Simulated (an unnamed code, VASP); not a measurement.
# NiO in two plane-wave programs, part 2 of 3

One calculation is typed for both programs; each brings its own data sets and cutoff. How far apart do they land?

VASP 6.6.1 and the unnamed code.

So far: The starting structure; the unnamed code: band structure, PBE.

**3. VASP: band structure, PBE**

Level of this step: PBE, spin-polarised from an antiferromagnetic start; plane waves and PAW (Ni, O) (VASP).

The same cell, functional, mesh and smearing now go to VASP, with its own data sets and cutoff.

Lines of VASP's logs that name or quote its potential files are left out.

Contents of INCAR:

```
SYSTEM = NiO
PREC = Accurate
ENCUT = 460
EDIFF = 1E-06
NELM = 100
ISMEAR = 0
SIGMA = 0.03
LREAL = .FALSE.
ALGO = Normal
GGA = PE
NBANDS = 32
ISPIN = 2
MAGMOM = 1 -1 0 0
LMAXMIX = 4
LORBIT = 11
LWAVE = .FALSE.
LCHARG = .FALSE.
KPAR = 4
LASPH = .TRUE.
```

Contents of POSCAR:

```
NiO
1.0
    0.0000000000      2.0885500000      2.0885500000
    2.0885500000      0.0000000000      2.0885500000
    4.1771000000      4.1771000000      0.0000000000
Ni O
2 2
Direct
    0.0000000000      0.0000000000      0.0000000000
    0.0000000000      0.0000000000      0.5000000000
    0.5000000000      0.5000000000      0.2500000000
    0.5000000000      0.5000000000      0.7500000000
```

Contents of KPOINTS:

```
Automatic mesh
0
Gamma
8 8 8
0 0 0
```

Contents of KPOINTS_OPT:

```
Line mode
10
Line-mode
Reciprocal
  0.00000000   0.00000000   0.00000000 GAMMA
  0.00000000   0.50000000   0.50000000 L

  0.00000000   0.50000000   0.50000000 L
 -0.37500000   0.31250000   0.12500000 B1

 -0.31250000   0.31250000   0.50000000 B
  0.00000000   0.00000000   0.50000000 Z

  0.00000000   0.00000000   0.50000000 Z
  0.00000000   0.00000000   0.00000000 GAMMA

  0.00000000   0.00000000   0.00000000 GAMMA
 -0.34375000   0.34375000   0.00000000 X

 -0.34375000   0.31250000   0.31250000 Q
 -0.50000000   0.00000000   0.00000000 F

 -0.50000000   0.00000000   0.00000000 F
 -0.46875000   0.00000000   0.18750000 P1

 -0.46875000   0.00000000   0.18750000 P1
  0.00000000   0.00000000   0.50000000 Z

  0.00000000   0.50000000   0.50000000 L
  0.00000000   0.46875000   0.81250000 P
```

The projector-augmented-wave data sets are Ni and O (PBE family, release 64).

Run with:

```bash
$ mpirun -np 4 vasp_std
```

Numbers of over 12 decimals in the logs are rounded to 6 here.

Output:

```text
[banner, memory and clock lines left out]
running    4 mpi-ranks, on    1 nodes
 distrk:  each k-point on    1 cores,    4 groups
 distr:  one band on    1 cores,    1 groups

 POSCAR found type information on POSCAR NiO
 POSCAR found :  2 types and       4 ions
 LDA part: xc-table for (Slater+PW92), standard interpolation
 POSCAR, INCAR and KPOINTS ok, starting setup
 FFT: planning ... GRIDC
 FFT: planning ... GRID_SOFT
 FFT: planning ... GRID
 WAVECAR not read
 entering main loop
       N       E                     dE             d eps       ncg     rms          rms(c)
DAV:   1     0.233654949096E+03    0.23365E+03   -0.12860E+04  8952   0.121E+03
DAV:   2    -0.599420191645E+01   -0.23965E+03   -0.21334E+03  8648   0.295E+02
DAV:   3    -0.271120675490E+02   -0.21118E+02   -0.19494E+02  9528   0.914E+01
DAV:   4    -0.274748616738E+02   -0.36279E+00   -0.36149E+00  9728   0.124E+01
DAV:   5    -0.274835485382E+02   -0.86869E-02   -0.86856E-02 10232   0.186E+00    0.205E+01
DAV:   6    -0.251460058511E+02    0.23375E+01   -0.11711E+01 11720   0.680E+01    0.220E+01
DAV:   7    -0.234696645314E+02    0.16763E+01   -0.34475E+00 10384   0.519E+01    0.934E+00
DAV:   8    -0.235051963299E+02   -0.35532E-01   -0.55144E-01 11472   0.835E+00    0.561E+00
DAV:   9    -0.234765831790E+02    0.28613E-01   -0.56734E-02 14184   0.589E+00    0.192E+00
DAV:  10    -0.234912412032E+02   -0.14658E-01   -0.38295E-02 12128   0.321E+00    0.824E-01
DAV:  11    -0.234884150755E+02    0.28261E-02   -0.73212E-03 12424   0.258E+00    0.156E-01
DAV:  12    -0.234889326075E+02   -0.51753E-03   -0.41049E-03  9640   0.467E-01    0.670E-02
DAV:  13    -0.234889244491E+02    0.81585E-05   -0.13898E-04 10392   0.860E-02    0.399E-02
DAV:  14    -0.234889365418E+02   -0.12093E-04   -0.27543E-05 10664   0.102E-01    0.206E-02
DAV:  15    -0.234889381213E+02   -0.15795E-05   -0.54690E-06 11144   0.308E-02    0.881E-03
DAV:  16    -0.234889386348E+02   -0.51351E-06   -0.45061E-07  6384   0.175E-02
   1 F= -.23488939E+02 E0= -.23488939E+02  d E =-.468216E-39  mag=     0.0000
 Start KPOINTS_OPT (optional k-point list driver)
k-point batch [1-65\90]
       N       E                     dE             ncg
DAV:   1     0.221450675348E+05   -0.35086E+05     8808
DAV:   2     0.708325702057E+04   -0.15062E+05     8720
DAV:   3     0.569319270897E+04   -0.13901E+04     9616
DAV:   4     0.566869829683E+04   -0.24494E+02     9784
DAV:   5     0.566806632341E+04   -0.63197E+00    10544
DAV:   6     0.566803665298E+04   -0.29670E-01    11704
DAV:   7     0.566803624461E+04   -0.40836E-03    10496
DAV:   8     0.566803623207E+04   -0.12545E-04     6856
DAV:   9     0.566803623165E+04   -0.41520E-06     6584
k-point batch [66-90\90]
       N       E                     dE             ncg
DAV:   1     0.398794848910E+05   -0.18951E+05     3472
DAV:   2     0.342058704301E+05   -0.56736E+04     3312
DAV:   3     0.336971989425E+05   -0.50867E+03     3664
DAV:   4     0.336885467576E+05   -0.86522E+01     3800
DAV:   5     0.336883209084E+05   -0.22585E+00     3936
DAV:   6     0.336883090348E+05   -0.11874E-01     4680
DAV:   7     0.336883088968E+05   -0.13795E-03     3912
DAV:   8     0.336883088925E+05   -0.42958E-05     2680
DAV:   9     0.336883088924E+05   -0.79330E-07     2408
```

From OUTCAR (step 3):

```text
ion  position               nearest neighbor table
   1  0.000  0.000  0.000-   4 2.09   3 2.09   4 2.09   3 2.09   4 2.09   3 2.09   2 2.95   2 2.95
                             2 2.95   2 2.95   2 2.95   2 2.95
   2  0.000  0.000  0.500-   3 2.09   3 2.09   4 2.09   3 2.09   4 2.09   4 2.09   1 2.95   1 2.95
                             1 2.95   1 2.95   1 2.95   1 2.95
   3  0.500  0.500  0.250-   1 2.09   1 2.09   2 2.09   1 2.09   2 2.09   2 2.09
   4  0.500  0.500  0.750-   2 2.09   1 2.09   2 2.09   1 2.09   2 2.09   1 2.09

  LATTYP: Found a trigonal (rhomboedric) cell.
 ALAT       =     5.1158818023
 COS(alpha) =     0.8333333333

 Subroutine GETGRP returns: Found 12 space group operations
 (whereof 12 operations were pure point group operations)

The static configuration has the point symmetry D_3d.

 Found     65 irreducible k-points:

   k-points           NKPTS =     65   k-points in BZ     NKDIM =     65   number of bands    NBANDS=     32

   dimension x,y,z NGX =    24 NGY =   24 NGZ =   42
   dimension x,y,z NGXF=    48 NGYF=   48 NGZF=   84

   ENCUT  =  460.0 eV  33.81 Ry    5.81 a.u.   5.17  5.17 10.33*2*pi/ulx,y,z

   NELECT =      32.0000    total number of electrons

 k-points in reciprocal lattice and weights: Automatic mesh
   0.00000000  0.00000000  0.00000000       0.002
   0.12500000  0.00000000  0.00000000       0.012
   0.25000000  0.00000000  0.00000000       0.012
   0.37500000  0.00000000  0.00000000       0.012
   0.50000000  0.00000000  0.00000000       0.006
   0.12500000  0.12500000  0.00000000       0.012
   0.25000000  0.12500000  0.00000000       0.023
   0.37500000  0.12500000  0.00000000       0.023
   0.50000000  0.12500000  0.00000000       0.023
[...]
0.00000000  0.00000000  0.50000000       0.002
   0.50000000  0.00000000  0.50000000       0.006

 average (electrostatic) potential at core
       1 -83.8145       2 -83.8145       3 -68.2534       4 -68.2534

 E-fermi :   7.6157

 spin component 1
 k-point     1 :       0.0000    0.0000    0.0000
  band No.  band energies     occupation
    ...
     12       5.8322      1.00000
     13       5.8322      1.00000
     14       6.7599      1.00000
     15       6.7600      1.00000
     16       7.0357      1.00000
     17       9.4153      0.00000
     18       9.4156      0.00000
     19       9.5780      0.00000
     20      13.5627      0.00000
     21      18.0824      0.00000
    ...

 k-point     2 :       0.1250    0.0000    0.0000
  band No.  band energies     occupation
    ...
     12       6.3231      1.00000
     13       6.4295      1.00000
     14       6.7748      1.00000
     15       6.9839      1.00000
     16       7.0313      1.00000
     17       9.0622      0.00000
     18       9.1478      0.00000
     19      10.5900      0.00000
     20      14.4602      0.00000
     21      17.8868      0.00000
    ...

 k-point     3 :       0.2500    0.0000    0.0000
  band No.  band energies     occupation
    ...
     12       6.4948      1.00000
     13       6.5773      1.00000
     14       6.9010      1.00000
     15       7.1989      1.00000
     16       7.3436      1.00000
     17       8.8650      0.00000
     18       8.8866      0.00000
     19      12.3038      0.00000
     20      15.5459      0.00000
     21      17.8166      0.00000
    ...

 k-point     4 :       0.3750    0.0000    0.0000
  band No.  band energies     occupation
    ...
     12       6.5142      1.00000
     13       6.5587      1.00000
     14       6.9211      1.00000
     15       7.1286      1.00000
     16       7.1581      1.00000
     17       9.2349      0.00000
     18       9.3082      0.00000
     19      13.3852      0.00000
     20      14.8001      0.00000
     21      18.4660      0.00000
    ...

 k-point     5 :       0.5000    0.0000    0.0000
  band No.  band energies     occupation
    ...
     12       6.4294      1.00000
     13       6.5513      1.00000
     14       6.9413      1.00000
     15       7.0994      1.00000
     16       7.2206      1.00000
     17       9.4677      0.00000
     18       9.5413      0.00000
     19      13.5652      0.00000
     20      14.2485      0.00000
     21      18.0808      0.00000
    ...

 k-point     6 :       0.1250    0.1250    0.0000
  band No.  band energies     occupation
    ...
     12       6.1025      1.00000
     13       6.3380      1.00000
     14       6.7436      1.00000
     15       6.9247      1.00000
     16       7.0216      1.00000
     17       8.7158      0.00000
     18       9.3915      0.00000
     19      11.0439      0.00000
     20      14.3561      0.00000
     21      18.0939      0.00000
    ...

  Total        0.2391320      0.2391320      0.2391320     -0.0586751      0.0586751      0.0586751
  in kB       10.5136517     10.5136517     10.5136517     -2.5797038      2.5797038      2.5797038
  external PRESSURE =      10.5136517 kB  Pullay stress =       0.0000000 kB

  energy-cutoff  :      460.00
  volume of cell :       36.44
      direct lattice vectors                 reciprocal lattice vectors
     0.000000000  2.088550000  2.088550000    -0.239400541  0.239400541  0.239400541
     2.088550000  0.000000000  2.088550000     0.239400541 -0.239400541  0.239400541
     4.177100000  4.177100000  0.000000000     0.119700271  0.119700271 -0.119700271

 POSITION                                       TOTAL-FORCE (eV/Angst)
 -----------------------------------------------------------------------------------
      0.00000      0.00000      0.00000         0.000000      0.000000      0.000000
      2.08855      2.08855      0.00000         0.000000      0.000000      0.000000
      2.08855      2.08855      2.08855         0.000000      0.000000      0.000000
      4.17710      4.17710      2.08855        -0.000000     -0.000000     -0.000000
 -----------------------------------------------------------------------------------
    total drift:                                0.000000     -0.000000     -0.000000

  FREE ENERGIE OF THE ION-ELECTRON SYSTEM (eV)
  ---------------------------------------------------
  free  energy   TOTEN  =       -23.4889386348 eV

  energy  without entropy=      -23.4889386348  energy(sigma->0) =      -23.48893863

 total charge
# of ion       s       p       d       tot
------------------------------------------
    1        0.329   0.402   8.264   8.995
    2        0.329   0.402   8.264   8.995
    3        1.570   3.412   0.000   4.982
    4        1.570   3.412   0.000   4.982
--------------------------------------------------
tot          3.798   7.628  16.529  27.955

 magnetization (x)
# of ion       s       p       d       tot
------------------------------------------
    1       -0.010  -0.013   1.367   1.344
    2        0.010   0.013  -1.367  -1.344
    3        0.000   0.000   0.000   0.000
    4        0.000   0.000   0.000   0.000
--------------------------------------------------
tot          0.000   0.000   0.000   0.000

[... 1 further part left out ...]
```

The magnetic state follows from one typed start and may not be the lowest.

**4. Differences**

Known differences besides the PAW data sets themselves: the data sets hold 48 valence electrons in the unnamed code (default PAW (the set named soft_2) files) and 32 in VASP; the cutoff is 420 eV in the unnamed code and 460 eV in VASP; site moments are counted in spheres of each program's own size. Total energies have different zeros and are not compared.

The two programs side by side:

```csv
quantity,unnamed code,VASP,difference
pressure (GPa),2.17,1.05,+1.12
moment on Ni1 (μB),1.36,1.34,+0.02
moment on Ni2 (μB),-1.36,-1.34,-0.02
```

The unnamed code's pressure holds a Pulay correction of 0.74 GPa; VASP's holds none.

**5. Looking for the cause**

The difference is large enough to ask for its cause, so further runs change the set-up of one program at a time, as the table lists.

```csv
run,difference in pressure (GPa)
as above,1.1
The unnamed code's larger PAW set (cutoff 1080 eV),1.2
norm-conserving potentials (cutoff 1400 eV),1.1
```

Wall times of the further runs, in the table's order: the unnamed code 39 s and the unnamed code 52 s, on 2 threads of Arm Neoverse N1, shared host.

**6. The unnamed code: band structure, LDA, DFT+U**

Levels along a path test the potential and the projectors away from the mesh points.

Contents of input.yaml:

```yaml
crystal:
  lattice:
    - [0.0, 2.08855, 2.08855]
    - [2.08855, 0.0, 2.08855]
    - [4.1771, 4.1771, 0.0]
  atoms:
    - { symbol: Ni, position: [0.0, 0.0, 0.0], spin: 1.0 }
    - { symbol: Ni, position: [0.0, 0.0, 0.5], spin: -1.0 }
    - { symbol: O, position: [0.5, 0.5, 0.25] }
    - { symbol: O, position: [0.5, 0.5, 0.75] }
hamiltonian:
  xc: lda
  pseudopotentials: { kind: paw }
  hubbard: { sites: [{ species: Ni, l: d, u_eff: 6.2 }] }
magnetization:
  spin_polarized: true
kpoints:
  mp_grid: { grid: [8, 8, 8] }
  band_path:
    path:
      - [0.0, 0.0, 0.0]
      - [0.0, 0.16667, 0.16667]
      - [0.0, 0.33333, 0.33333]
      - [0.0, 0.5, 0.5]
      - [-0.08333, 0.45833, 0.41667]
      - [-0.20833, 0.39583, 0.29167]
      - [-0.33333, 0.33333, 0.16667]
      - [-0.27778, 0.27778, 0.5]
      - [-0.17361, 0.17361, 0.5]
      - [-0.06944, 0.06944, 0.5]
      - [0.0, 0.0, 0.5]
      - [0.0, 0.0, 0.33333]
      - [0.0, 0.0, 0.16667]
      - [0.0, 0.0, 0.0]
      - [-0.07639, 0.07639, 0.0]
      - [-0.22917, 0.22917, 0.0]
      - [-0.34375, 0.34375, 0.0]
      - [-0.37847, 0.24306, 0.24306]
      - [-0.43056, 0.13889, 0.13889]
      - [-0.48264, 0.03472, 0.03472]
      - [-0.49653, 0.0, 0.02083]
      - [-0.48611, 0.0, 0.08333]
      - [-0.47569, 0.0, 0.14583]
      - [-0.46875, 0.0, 0.1875]
      - [-0.3125, 0.0, 0.29167]
      - [-0.15625, 0.0, 0.39583]
      - [0.0, 0.0, 0.5]
      - [0.0, 0.49306, 0.56944]
      - [0.0, 0.48264, 0.67361]
      - [0.0, 0.46875, 0.8125]
    npoints: 1
scf:
  occupations: { method: gaussian, width: 0.03 }
  n_extra_bands: 11
output:
  forces: true
  stress: true
  eigenvalues: true
  write_density: true
  write_potential: true
  elf: true
  volumetric_format: npy
```

Run with:

```bash
$ dft run input.yaml --threads 2 --pin off --max-ram 4608MiB --backend cpu --events-out ev --progress --plain --runs-dir out
```

Output:

```text
Ni: projections on atomic orbitals take those of the free atom [Ne] 3s2 3p6 3d8 4s2, of charge +0.00 (hamiltonian.pseudopotentials.projection_atoms); the dataset's partial waves leave at most 1.6e-6 of an orbital's norm unspanned inside its sphere
[...]
k-point 1 ↑: bands = [... 20 lower, 11.3011, 11.3265, 11.9505, 11.9505, 16.0317, 16.3200, 16.3200, 19.5662, ... 7 higher]
  k-point 2 ↑: bands = [... 20 lower, 11.0803, 11.0803, 12.2730, 12.2730, 16.2345, 16.2345, 16.7687, 19.4606, ... 7 higher]
  k-point 64 ↓: bands = [... 20 lower, 10.6370, 10.9336, 11.1551, 11.5564, 16.0278, 16.2966, 22.7378, 22.8797, ... 7 higher]
Occupation matrices written to <dir>
[key lines of the parts left out:]
SCF converged after 18 iterations
Magnetization: 0.0000 μB (24.0000 up, 24.0000 down)
Free energy (F): -12651.710161 eV
Fermi energy:    14.067990 eV
P = ⅓ Tr σ = -8.6106 GPa (-86.106 kbar)
```

Run time: 25 s. Hardware: 2 threads of Arm Neoverse N1, shared host; peak memory 0.86 GiB; 49 s of CPU time.

**7. VASP: band structure, LDA, DFT+U**

The same cell, functional (in two slightly different forms), mesh and smearing now go to VASP, with its own data sets and cutoff.

Edit INCAR of step 3 so:

```diff
@@ -9,3 +9,3 @@
 ALGO = Normal
-GGA = PE
+GGA = CA
 NBANDS = 32
@@ -13,2 +13,9 @@
 MAGMOM = 1 -1 0 0
+LDAU = .TRUE.
+LDAUTYPE = 2
+LDAUL = 2 -1
+LDAUU = 6.2 0
+LDAUJ = 0 0
+LDAUPRINT = 1
+LASPH = .TRUE.
 LMAXMIX = 4
@@ -18,2 +25 @@
 KPAR = 4
-LASPH = .TRUE.
```

POSCAR is that of step 3.

KPOINTS is that of step 3.

KPOINTS_OPT is that of step 3.

Potentials, in the order of the species: Ni and O (LDA family, release 64).

Run with:

```bash
$ mpirun -np 4 vasp_std
```

Output:

```text
[banner, memory and clock lines left out]
running    4 mpi-ranks, on    1 nodes
[...]
LDA part: xc-table for (Slater(with rela. corr.)+CA(PZ))
 , standard interpolation
 POSCAR, INCAR and KPOINTS ok, starting setup
[...]
entering main loop
       N       E                     dE             d eps       ncg     rms          rms(c)
DAV:   1     0.236386082195E+03    0.23639E+03   -0.12984E+04  8976   0.123E+03
DAV:   2     0.208223350111E+01   -0.23430E+03   -0.20864E+03  8568   0.295E+02
DAV:   3    -0.218150383363E+02   -0.23897E+02   -0.22233E+02  9496   0.983E+01
DAV:   4    -0.222412641539E+02   -0.42623E+00   -0.42505E+00  9648   0.137E+01
[...]
DAV:  15    -0.234232150712E+02   -0.13611E-05   -0.23729E-06  9920   0.208E-02    0.763E-03
DAV:  16    -0.234232172322E+02   -0.21611E-05   -0.12346E-06  7992   0.291E-02    0.327E-03
DAV:  17    -0.234232177573E+02   -0.52509E-06   -0.19715E-06  8664   0.147E-02
   1 F= -.23423218E+02 E0= -.23423218E+02  d E =-.268566E-33  mag=     0.0000
 Start KPOINTS_OPT (optional k-point list driver)
k-point batch [1-65\90]
       N       E                     dE             ncg
DAV:   1     0.186235573140E+05   -0.38607E+05     8832
DAV:   2     0.356985644558E+04   -0.15054E+05     8656
DAV:   3     0.194340220527E+04   -0.16265E+04     9536
DAV:   4     0.191274670533E+04   -0.30655E+02     9504
DAV:   5     0.191219566439E+04   -0.55104E+00    10696
DAV:   6     0.191217521016E+04   -0.20454E-01    10712
DAV:   7     0.191217446528E+04   -0.74489E-03    11032
DAV:   8     0.191217444845E+04   -0.16825E-04     7144
DAV:   9     0.191217444778E+04   -0.67238E-06     6592
k-point batch [66-90\90]
       N       E                     dE             ncg
DAV:   1     0.384970732084E+05   -0.20333E+05     3496
DAV:   2     0.328444408482E+05   -0.56526E+04     3312
DAV:   3     0.322534419451E+05   -0.59100E+03     3712
DAV:   4     0.322426447282E+05   -0.10797E+02     3696
DAV:   5     0.322424433822E+05   -0.20135E+00     4112
DAV:   6     0.322424365130E+05   -0.68692E-02     4200
DAV:   7     0.322424362185E+05   -0.29452E-03     4328
DAV:   8     0.322424362149E+05   -0.35659E-05     2800
DAV:   9     0.322424362148E+05   -0.12749E-06     2448
```

Parts of OUTCAR (step 7):

```text
  Total       -4.5469075     -4.5469075     -4.5469075     -0.0235287      0.0235287      0.0235287
  in kB     -199.9088793   -199.9088793   -199.9088793     -1.0344603      1.0344603      1.0344603
  external PRESSURE =    -199.9088793 kB  Pullay stress =       0.0000000 kB

 POSITION                                       TOTAL-FORCE (eV/Angst)
 -----------------------------------------------------------------------------------
      0.00000      0.00000      0.00000        -0.000000     -0.000000     -0.000000
      2.08855      2.08855      0.00000         0.000000      0.000000     -0.000000
      2.08855      2.08855      2.08855         0.000000      0.000000      0.000000
      4.17710      4.17710      2.08855        -0.000000     -0.000000      0.000000
 -----------------------------------------------------------------------------------
    total drift:                                0.000000     -0.000000     -0.000000

  FREE ENERGIE OF THE ION-ELECTRON SYSTEM (eV)
  ---------------------------------------------------
  free  energy   TOTEN  =       -23.4232177573 eV

  energy  without entropy=      -23.4232177573  energy(sigma->0) =      -23.42321776

 magnetization (x)
# of ion       s       p       d       tot
------------------------------------------
    1       -0.004  -0.007   1.697   1.686
    2        0.004   0.007  -1.697  -1.686
    3        0.000   0.000   0.000   0.000
    4        0.000   0.000   0.000   0.000
--------------------------------------------------
tot          0.000   0.000   0.000   0.000

[... 2 parts as in an earlier step ...]

[... 1 further part left out ...]
[key lines of the parts left out:]
E-fermi :   6.1934
```

The run ends at a pressure of -19.99 GPa.

**8. Comparison**

What differs besides the data sets and the points named for the pairs above, as far as they apply: U acts on the PAW sphere in VASP and on atomic orbitals in the unnamed code, so only states and trends compare; the two LDA forms differ slightly; the unnamed code makes its cores anew for this functional, VASP keeps those of its LDA data sets. Total energies have different zeros and are not compared.

Both answers:

```csv
quantity,unnamed code,VASP,difference
pressure (GPa),-8.61,-19.99,+11.38
moment on Ni1 (μB),1.62,1.69,-0.07
moment on Ni2 (μB),-1.62,-1.69,+0.07
```

The unnamed code's pressure holds a Pulay correction of 0.94 GPa; VASP's holds none.

[end of part 2 of 3]

[Lines on the potential files, build, host, timing and source positions are cut from VASP's logs without a mark.]

[Logs are printed without paths, hosts, clocks, repeated set-up lines and the standing remarks that a program may print on its own settings, such as how far it seeks lower states.]

[Hosts, paths, dates, database ids (printed as entryN), source tags and the programs' standing remarks are cut or masked in the printed files.]
